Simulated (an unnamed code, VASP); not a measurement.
**SnS2 (Berndtite-2T) in two plane-wave programs**

Aim: how closely do two programs agree when they are given the same cell, functional and k mesh? The cell is taken from a series of runs on this material, whose earlier steps may have relaxed, scaled, displaced or heated it; both programs get it as it stands.

Main program and level: unnamed code; plane waves, with VASP 6.6.1 beside it; PBEsol.

## (1) Starting point

Symmetry: P-3m1, No. 164, trigonal system. The conventional cell has a = 3.627 Å, b = 3.627 Å, c = 5.570 Å, α = 90.00°, β = 90.00°, γ = 120.00°. Sn has 6 S at 2.56 Å nearest. Nearest to S lie 3 Sn at 2.56 Å. Farther neighbours and most contacts between anions are not listed.

As a file:

```xyz
3
Lattice="3.6267 0.0000 0.0000 -1.8133 3.1408 0.0000 0.0000 0.0000 5.5702" Properties=species:S:1:pos:R:3 pbc="T T T"
Sn    0.0000    0.0000    0.0000
S     0.0000    2.0939    1.4733
S     1.8133    1.0469    4.0969
```

## (2) VASP: dielectric response, PBEsol

The response to a field tests empty states and converges slowly with the mesh.

Lines of VASP's logs that name or quote its potential files are left out.

File INCAR:

```
SYSTEM = SnS2
PREC = Accurate
ENCUT = 400
EDIFF = 1E-08
NELM = 120
ISMEAR = 0
SIGMA = 0.01
LREAL = .FALSE.
ALGO = Normal
GGA = PS
NBANDS = 19
LORBIT = 11
LWAVE = .FALSE.
LCHARG = .FALSE.
ISIF = 2
LEPSILON = .TRUE.
LASPH = .TRUE.
GGA_COMPAT = .FALSE.
EFERMI = MIDGAP
KPAR = 2
```

File POSCAR:

```
SnS2
1.0
    3.6266950282      0.0000000000      0.0000000000
   -1.8133475141      3.1408100262      0.0000000000
    0.0000000000      0.0000000000      5.5702252256
Sn S
1 2
Direct
    0.0000000000      0.0000000000      0.0000000000
    0.3333333333      0.6666666667      0.2644997927
    0.6666666667      0.3333333333      0.7355002073
```

File KPOINTS:

```
Automatic mesh
0
Gamma
7 7 4
0 0 0
```

Potentials, in the order of the species: Sn_d and S (PBE family, release 64).

Launch:

```
$ mpirun -np 2 vasp_std
```

Numbers of over 12 decimals in the logs are rounded to 6 here.

What it wrote:

```text
[banner, memory and clock lines left out]
running    2 mpi-ranks, on    1 nodes
 distrk:  each k-point on    1 cores,    2 groups
 distr:  one band on    1 cores,    1 groups

 POSCAR found type information on POSCAR SnS
 POSCAR found :  2 types and       3 ions
|                                                                             |
|               ----> ADVICE to this user running VASP <----                  |
|                                                                             |
|     You enforced a specific xc type in the INCAR file but a different       |
|     [... a line on the potential file left out ...]
|     I HOPE YOU KNOW WHAT YOU ARE DOING!                                     |
|                                                                             |

 LDA part: xc-table for (Slater+PW92), standard interpolation
 POSCAR, INCAR and KPOINTS ok, starting setup
 FFT: planning ... GRIDC
 FFT: planning ... GRID_SOFT
 FFT: planning ... GRID
 WAVECAR not read
 entering main loop
       N       E                     dE             d eps       ncg     rms          rms(c)
DAV:   1     0.189383313428E+03    0.18938E+03   -0.10844E+04  1084   0.140E+03
DAV:   2     0.618647228889E+01   -0.18320E+03   -0.17698E+03  1170   0.365E+02
DAV:   3    -0.139675885670E+02   -0.20154E+02   -0.19676E+02  1294   0.111E+02
DAV:   4    -0.146562920149E+02   -0.68870E+00   -0.68704E+00  1278   0.217E+01
DAV:   5    -0.146761841675E+02   -0.19892E-01   -0.19890E-01  1492   0.371E+00    0.907E+00
DAV:   6    -0.142665781339E+02    0.40961E+00   -0.81372E-01  1612   0.108E+01    0.626E+00
DAV:   7    -0.142327019103E+02    0.33876E-01   -0.26287E-01  1371   0.369E+00    0.161E+00
DAV:   8    -0.142295893622E+02    0.31125E-02   -0.27408E-02  1421   0.168E+00    0.643E-01
DAV:   9    -0.142295285388E+02    0.60823E-04   -0.21253E-03  1192   0.343E-01    0.150E-01
DAV:  10    -0.142295248900E+02    0.36489E-05   -0.28407E-04  1426   0.114E-01    0.730E-02
DAV:  11    -0.142295427814E+02   -0.17891E-04   -0.29781E-05  1142   0.342E-02    0.114E-02
DAV:  12    -0.142295442978E+02   -0.15164E-05   -0.20208E-06  1369   0.103E-02    0.122E-02
DAV:  13    -0.142295449164E+02   -0.61865E-06   -0.10978E-06  1127   0.764E-03    0.227E-03
DAV:  14    -0.142295449034E+02    0.13075E-07   -0.66395E-08  1351   0.169E-03    0.111E-03
DAV:  15    -0.142295448969E+02    0.64329E-08   -0.10526E-08   920   0.784E-04
   1 F= -.14229545E+02 E0= -.14229545E+02  d E =0.000000E+00
 Linear response reoptimize wavefunctions to high precision
DAV:   1    -0.142295448957E+02    0.12087E-08   -0.30780E-09  1049   0.327E-04
DAV:   2    -0.142295448957E+02    0.31832E-11   -0.14578E-10   655   0.108E-04
 Linear response G [H, r] |phi>, progress :
  Direction:   1
       N       E                     dE             d eps       ncg     rms
RMM:   1    -0.441733624199E+02   -0.44173E+02    0.10667E+03  1275   0.309E+02
RMM:   2    -0.771387914799E+02   -0.32965E+02   -0.10465E+01  2160   0.422E+01
RMM:   3    -0.816073543449E+02   -0.44686E+01   -0.19927E+00  2129   0.124E+01
RMM:   4    -0.816617937610E+02   -0.54439E-01   -0.15959E-01  2246   0.381E+00
RMM:   5    -0.816725297138E+02   -0.10736E-01   -0.20358E-02  2311   0.147E+00
RMM:   6    -0.816757314574E+02   -0.32017E-02   -0.11294E-02  2349   0.571E-01
RMM:   7    -0.816755297383E+02    0.20172E-03   -0.31590E-03  2370   0.249E-01
RMM:   8    -0.816759117772E+02   -0.38204E-03    0.20196E-03  2381   0.101E-01
RMM:   9    -0.816761379858E+02   -0.22621E-03   -0.52696E-03  2406   0.437E-02
RMM:  10    -0.816760734601E+02    0.64526E-04    0.23397E-03  2376   0.193E-02
RMM:  11    -0.816760726860E+02    0.77409E-06   -0.56352E-04  2277   0.921E-03
RMM:  12    -0.816760839897E+02   -0.11304E-04    0.22406E-05  1987   0.492E-03
RMM:  13    -0.816760868594E+02   -0.28697E-05    0.32206E-04  1753   0.301E-03
RMM:  14    -0.816760866478E+02    0.21153E-06   -0.68644E-06  1592   0.211E-03
RMM:  15    -0.816760883218E+02   -0.16740E-05   -0.31871E-05  1502   0.172E-03
RMM:  16    -0.816760875457E+02    0.77614E-06    0.49727E-05  1443   0.153E-03
RMM:  17    -0.816760901326E+02   -0.25869E-05   -0.85641E-05  1422   0.145E-03
RMM:  18    -0.816760871738E+02    0.29587E-05    0.42120E-05  1398   0.140E-03
RMM:  19    -0.816760917711E+02   -0.45973E-05   -0.13457E-04  1366   0.135E-03
RMM:  20    -0.816760862452E+02    0.55260E-05    0.32503E-05  1350   0.135E-03
 Linear response G [H, r] |phi>, progress :
  Direction:   2
       N       E                     dE             d eps       ncg     rms
RMM:   1    -0.479724925158E+02   -0.47972E+02    0.10084E+03  1275   0.305E+02
RMM:   2    -0.837467447037E+02   -0.35774E+02   -0.49332E+01  2169   0.423E+01
RMM:   3    -0.842556657109E+02   -0.50892E+00   -0.17164E+00  2130   0.119E+01
[...]
RMM:   5    -0.826728426189E+02   -0.54123E-02   -0.29873E-04  2287   0.130E+00
RMM:   6    -0.826768323115E+02   -0.39897E-02   -0.75974E-03  2375   0.492E-01
RMM:   7    -0.826769464071E+02   -0.11410E-03    0.20533E-04  2358   0.206E-01
RMM:   8    -0.826771575208E+02   -0.21111E-03   -0.48585E-05  2381   0.788E-02
RMM:   9    -0.826771547508E+02    0.27700E-05    0.95713E-05  2381   0.365E-02
RMM:  10    -0.826771702696E+02   -0.15519E-04    0.49220E-04  2362   0.159E-02
[...]
RMM:   7    -0.172654344701E+01   -0.74089E-06   -0.42032E-06  2264   0.564E-03
RMM:   8    -0.172654356348E+01   -0.11647E-06   -0.63875E-07  2158   0.197E-03
RMM:   9    -0.172654357134E+01   -0.78660E-08    0.96428E-07  1782   0.751E-04
RMM:  10    -0.172654359981E+01   -0.28469E-07   -0.10891E-06  1304   0.333E-04
RMM:  11    -0.172654360140E+01   -0.15843E-08   -0.64712E-07  1055   0.206E-04
RMM:  12    -0.172654360341E+01   -0.20148E-08   -0.45390E-08   891   0.168E-04
 change of polarisation eV/A/(eV/A) component  2 :    -0.984     3.453    -0.309
 dielectric tensor                  component  2 :    -2.806    10.848    -0.882
 Linear response to external field (no local field effect), progress :
  Direction:   3
       N       E                     dE             d eps       ncg     rms          rms(c)
RMM:   1    -0.734813402754E+00   -0.73481E+00    0.10060E-02  1461   0.941E+00
RMM:   2    -0.170884458462E+01   -0.97403E+00   -0.20113E-01  2139   0.228E+00
RMM:   3    -0.171821592088E+01   -0.93713E-02   -0.84363E-03  2127   0.478E-01
RMM:   4    -0.171839710605E+01   -0.18119E-03   -0.54606E-04  2127   0.128E-01
RMM:   5    -0.171841640796E+01   -0.19302E-04   -0.75330E-05  2226   0.360E-02
RMM:   6    -0.171841753946E+01   -0.11315E-05   -0.57373E-06  2207   0.106E-02
RMM:   7    -0.171841770817E+01   -0.16872E-06   -0.89812E-07  2201   0.340E-03
RMM:   8    -0.171841772081E+01   -0.12637E-07   -0.90407E-07  2066   0.110E-03
RMM:   9    -0.171841771810E+01    0.27150E-08    0.18137E-07  1717   0.423E-04
RMM:  10    -0.171841771230E+01    0.57931E-08   -0.14735E-08  1265   0.217E-04
 change of polarisation eV/A/(eV/A) component  3 :    -0.216    -0.309     3.437
 dielectric tensor                  component  3 :    -0.615    -0.882    10.802
 Linear response to external field, progress :
  Direction:   1
       N       E                     dE             d eps       ncg     rms          rms(c)
RMM:   1    -0.701057816273E+00   -0.70106E+00    0.89202E-01  3095   0.994E+00
RMM:   2    -0.168355036807E+01   -0.98249E+00   -0.17689E-01  4599   0.230E+00    0.226E+00
RMM:   3    -0.160327141374E+01    0.80279E-01   -0.11166E-01  4296   0.161E+00    0.116E+00
RMM:   4    -0.164086011693E+01   -0.37589E-01   -0.86665E-02  4641   0.136E+00    0.359E-01
RMM:   5    -0.166744788344E+01   -0.26588E-01   -0.63369E-03  4463   0.444E-01    0.105E-01
RMM:   6    -0.166622203228E+01    0.12259E-02   -0.97849E-04  4426   0.165E-01    0.254E-02
RMM:   7    -0.166757223413E+01   -0.13502E-02   -0.19881E-04  4999   0.659E-02    0.177E-02
RMM:   8    -0.166767100981E+01   -0.98776E-04   -0.28481E-05  4382   0.252E-02    0.519E-03
RMM:   9    -0.166773651835E+01   -0.65509E-04    0.78447E-06  4869   0.953E-03    0.891E-04
RMM:  10    -0.166774695418E+01   -0.10436E-04   -0.12201E-06  4891   0.314E-03    0.386E-04
RMM:  11    -0.166773646303E+01    0.10491E-04    0.15195E-06  4731   0.950E-04    0.130E-04
RMM:  12    -0.166773929684E+01   -0.28338E-05    0.16770E-07  4565   0.377E-04    0.257E-05
RMM:  13    -0.166773875879E+01    0.53805E-06   -0.14729E-07  3646   0.158E-04    0.215E-05
RMM:  14    -0.166773836040E+01    0.39838E-06   -0.44521E-08  2216   0.942E-05    0.536E-06
 change of polarisation eV/A/(eV/A) component  1 :     3.134    -0.745     0.012
 dielectric tensor                  component  1 :     9.937    -2.125     0.034
 Linear response to external field, progress :
  Direction:   2
       N       E                     dE             d eps       ncg     rms          rms(c)
RMM:   1    -0.720615091356E+00   -0.72062E+00    0.69645E-01  3065   0.984E+00
RMM:   2    -0.168321883043E+01   -0.96260E+00   -0.17474E-01  4608   0.230E+00    0.226E+00
RMM:   3    -0.160321137817E+01    0.80007E-01   -0.11153E-01  4288   0.160E+00    0.116E+00
RMM:   4    -0.164126514926E+01   -0.38054E-01   -0.91622E-02  4667   0.137E+00    0.358E-01
RMM:   5    -0.166678505456E+01   -0.25520E-01   -0.67911E-03  4462   0.454E-01    0.106E-01
RMM:   6    -0.166622770245E+01    0.55735E-03   -0.10980E-03  4405   0.172E-01    0.249E-02
RMM:   7    -0.166753848456E+01   -0.13108E-02   -0.16225E-04  4959   0.639E-02    0.153E-02
RMM:   8    -0.166766843318E+01   -0.12995E-03    0.16482E-06  4363   0.216E-02    0.456E-03
RMM:   9    -0.166776401740E+01   -0.95584E-04    0.76965E-07  4897   0.812E-03    0.144E-03
RMM:  10    -0.166774821948E+01    0.15798E-04    0.30719E-06  4652   0.289E-03    0.556E-04
RMM:  11    -0.166773980584E+01    0.84136E-05   -0.25647E-06  4909   0.966E-04    0.146E-04
RMM:  12    -0.166773999848E+01   -0.19264E-06   -0.37567E-07  4504   0.332E-04    0.506E-05
RMM:  13    -0.166773906015E+01    0.93833E-06    0.35405E-07  3549   0.161E-04    0.832E-06
 change of polarisation eV/A/(eV/A) component  2 :    -0.744     3.134     0.000
 dielectric tensor                  component  2 :    -2.123     9.937     0.000
 Linear response to external field, progress :
  Direction:   3
       N       E                     dE             d eps       ncg     rms          rms(c)
RMM:   1    -0.734813402754E+00   -0.73481E+00    0.10060E-02  1461   0.941E+00
RMM:   2    -0.170887492762E+01   -0.97406E+00   -0.20142E-01  2136   0.227E+00    0.329E+00
RMM:   3    -0.138030491915E+01    0.32857E+00   -0.41713E-01  2007   0.251E+00    0.139E+00
RMM:   4    -0.139248779221E+01   -0.12183E-01   -0.36359E-02  2216   0.892E-01    0.809E-01
RMM:   5    -0.142131129302E+01   -0.28824E-01   -0.11102E-02  1928   0.571E-01    0.133E-01
RMM:   6    -0.142301200364E+01   -0.17007E-02   -0.99667E-04  2172   0.181E-01    0.616E-02
RMM:   7    -0.142860105180E+01   -0.55890E-02   -0.23005E-04  2020   0.923E-02    0.245E-02
RMM:   8    -0.142856461101E+01    0.36441E-04   -0.11051E-05  2156   0.262E-02    0.132E-02
RMM:   9    -0.142878702211E+01   -0.22241E-03    0.18115E-06  2096   0.112E-02    0.219E-03
RMM:  10    -0.142874556960E+01    0.41453E-04    0.14226E-05  2250   0.405E-03    0.173E-03
RMM:  11    -0.142876944061E+01   -0.23871E-04    0.18183E-05  2044   0.161E-03    0.146E-04
RMM:  12    -0.142876770142E+01    0.17392E-05   -0.25889E-07  2287   0.511E-04    0.139E-04
RMM:  13    -0.142876887739E+01   -0.11760E-05   -0.10305E-05  1804   0.201E-04    0.313E-05
RMM:  14    -0.142876877116E+01    0.10623E-06   -0.94804E-07  1259   0.118E-04    0.618E-06
 change of polarisation eV/A/(eV/A) component  3 :    -0.243    -0.255     2.707
 dielectric tensor                  component  3 :    -0.693    -0.726     8.719
 Born effective charges drift removed
```

From OUTCAR (step 2):

```text
ion  position               nearest neighbor table
   1  0.000  0.000  0.000-   2 2.56   3 2.56   3 2.56   2 2.56   3 2.56   2 2.56
   2  0.333  0.667  0.264-   1 2.56   1 2.56   1 2.56
   3  0.667  0.333  0.736-   1 2.56   1 2.56   1 2.56

  LATTYP: Found a hexagonal cell.
 ALAT       =     3.6266950282
 C/A-ratio  =     1.5358956798

 Subroutine GETGRP returns: Found 12 space group operations
 (whereof 12 operations were pure point group operations)

The static configuration has the point symmetry D_3d.

 Found     28 irreducible k-points:

   k-points           NKPTS =     28   k-points in BZ     NKDIM =     28   number of bands    NBANDS=     19

   dimension x,y,z NGX =    24 NGY =   24 NGZ =   36
   dimension x,y,z NGXF=    48 NGYF=   48 NGZF=   72

   ENCUT  =  400.0 eV  29.40 Ry    5.42 a.u.   5.91  5.91  9.08*2*pi/ulx,y,z

   NELECT =      26.0000    total number of electrons

 k-points in reciprocal lattice and weights: Automatic mesh
   0.00000000  0.00000000  0.00000000       0.005
   0.14285714  0.00000000  0.00000000       0.031
   0.28571429  0.00000000  0.00000000       0.031
   0.42857143  0.00000000  0.00000000       0.031
   0.14285714  0.14285714  0.00000000       0.031
   0.28571429  0.14285714  0.00000000       0.061
   0.42857143  0.14285714  0.00000000       0.031
   0.28571429  0.28571429  0.00000000       0.031
   0.00000000  0.00000000  0.25000000       0.010
[...]
0.42857143  0.14285714  0.50000000       0.031
   0.28571429  0.28571429  0.50000000       0.031

 average (electrostatic) potential at core
       1-100.7645       2 -85.0864       3 -85.0864

  Total        0.9118937      0.9118937      0.9504974     -0.0000000      0.0000000     -0.0000000
  in kB       23.0265744     23.0265744     24.0013720     -0.0000000      0.0000000     -0.0000000
  external PRESSURE =      23.3515069 kB  Pullay stress =       0.0000000 kB

  energy-cutoff  :      400.00
  volume of cell :       63.45
      direct lattice vectors                 reciprocal lattice vectors
     3.626695028  0.000000000  0.000000000     0.275733138  0.159194601  0.000000000
    -1.813347514  3.140810026  0.000000000     0.000000000  0.318389203  0.000000000
     0.000000000  0.000000000  5.570225226     0.000000000  0.000000000  0.179525954

 POSITION                                       TOTAL-FORCE (eV/Angst)
 -----------------------------------------------------------------------------------
      0.00000      0.00000      0.00000        -0.000000      0.000000      0.000000
     -0.00000      2.09387      1.47332         0.000000      0.000000     -0.010918
      1.81335      1.04694      4.09690        -0.000000     -0.000000      0.010918
 -----------------------------------------------------------------------------------
    total drift:                                0.000000     -0.000000      0.000000

 MACROSCOPIC STATIC DIELECTRIC TENSOR (including local field effects in DFT)
 ------------------------------------------------------
           9.936867     0.000000     0.000000
           0.000000     9.936867     0.000000
           0.000000     0.000000     8.719130
 ------------------------------------------------------

 PIEZOELECTRIC TENSOR (including local field effects)  for field in x, y, z        (C/m^2)
          XX          YY          ZZ          XY          YZ          ZX
  --------------------------------------------------------------------------------
  x     0.00000     0.00000     0.00000     0.00000     0.00000     0.00000
  y     0.00000     0.00000     0.00000     0.00000     0.00000     0.00000
  z     0.00000     0.00000     0.00000     0.00000     0.00000     0.00000

 BORN EFFECTIVE CHARGES (including local field effects) (in |e|, cummulative output)
 ---------------------------------------------------------------------------------
 ion    1
    1     4.99400     0.00000     0.00000
    2     0.00000     4.99400     0.00000
    3     0.00000     0.00000     2.31073
 ion    2
    1    -2.49700     0.00000     0.00000
    2     0.00000    -2.49700     0.00000
    3     0.00000     0.00000    -1.15537
 ion    3
    1    -2.49700     0.00000     0.00000
    2     0.00000    -2.49700     0.00000
    3    -0.00000     0.00000    -1.15537
```

(Part 1 of 2 ends here.)

[Lines on the potential files, build, host, timing and source positions are cut from VASP's logs without a mark.]

[Logs are printed without paths, hosts, clocks, repeated set-up lines and the standing remarks that a program may print on its own settings, such as how far it seeks lower states.]

[Hosts, paths, dates, database ids (printed as entryN), source tags and the programs' standing remarks are cut or masked in the printed files.]

[VASP runs that did not converge can be left out without a line of their own.]
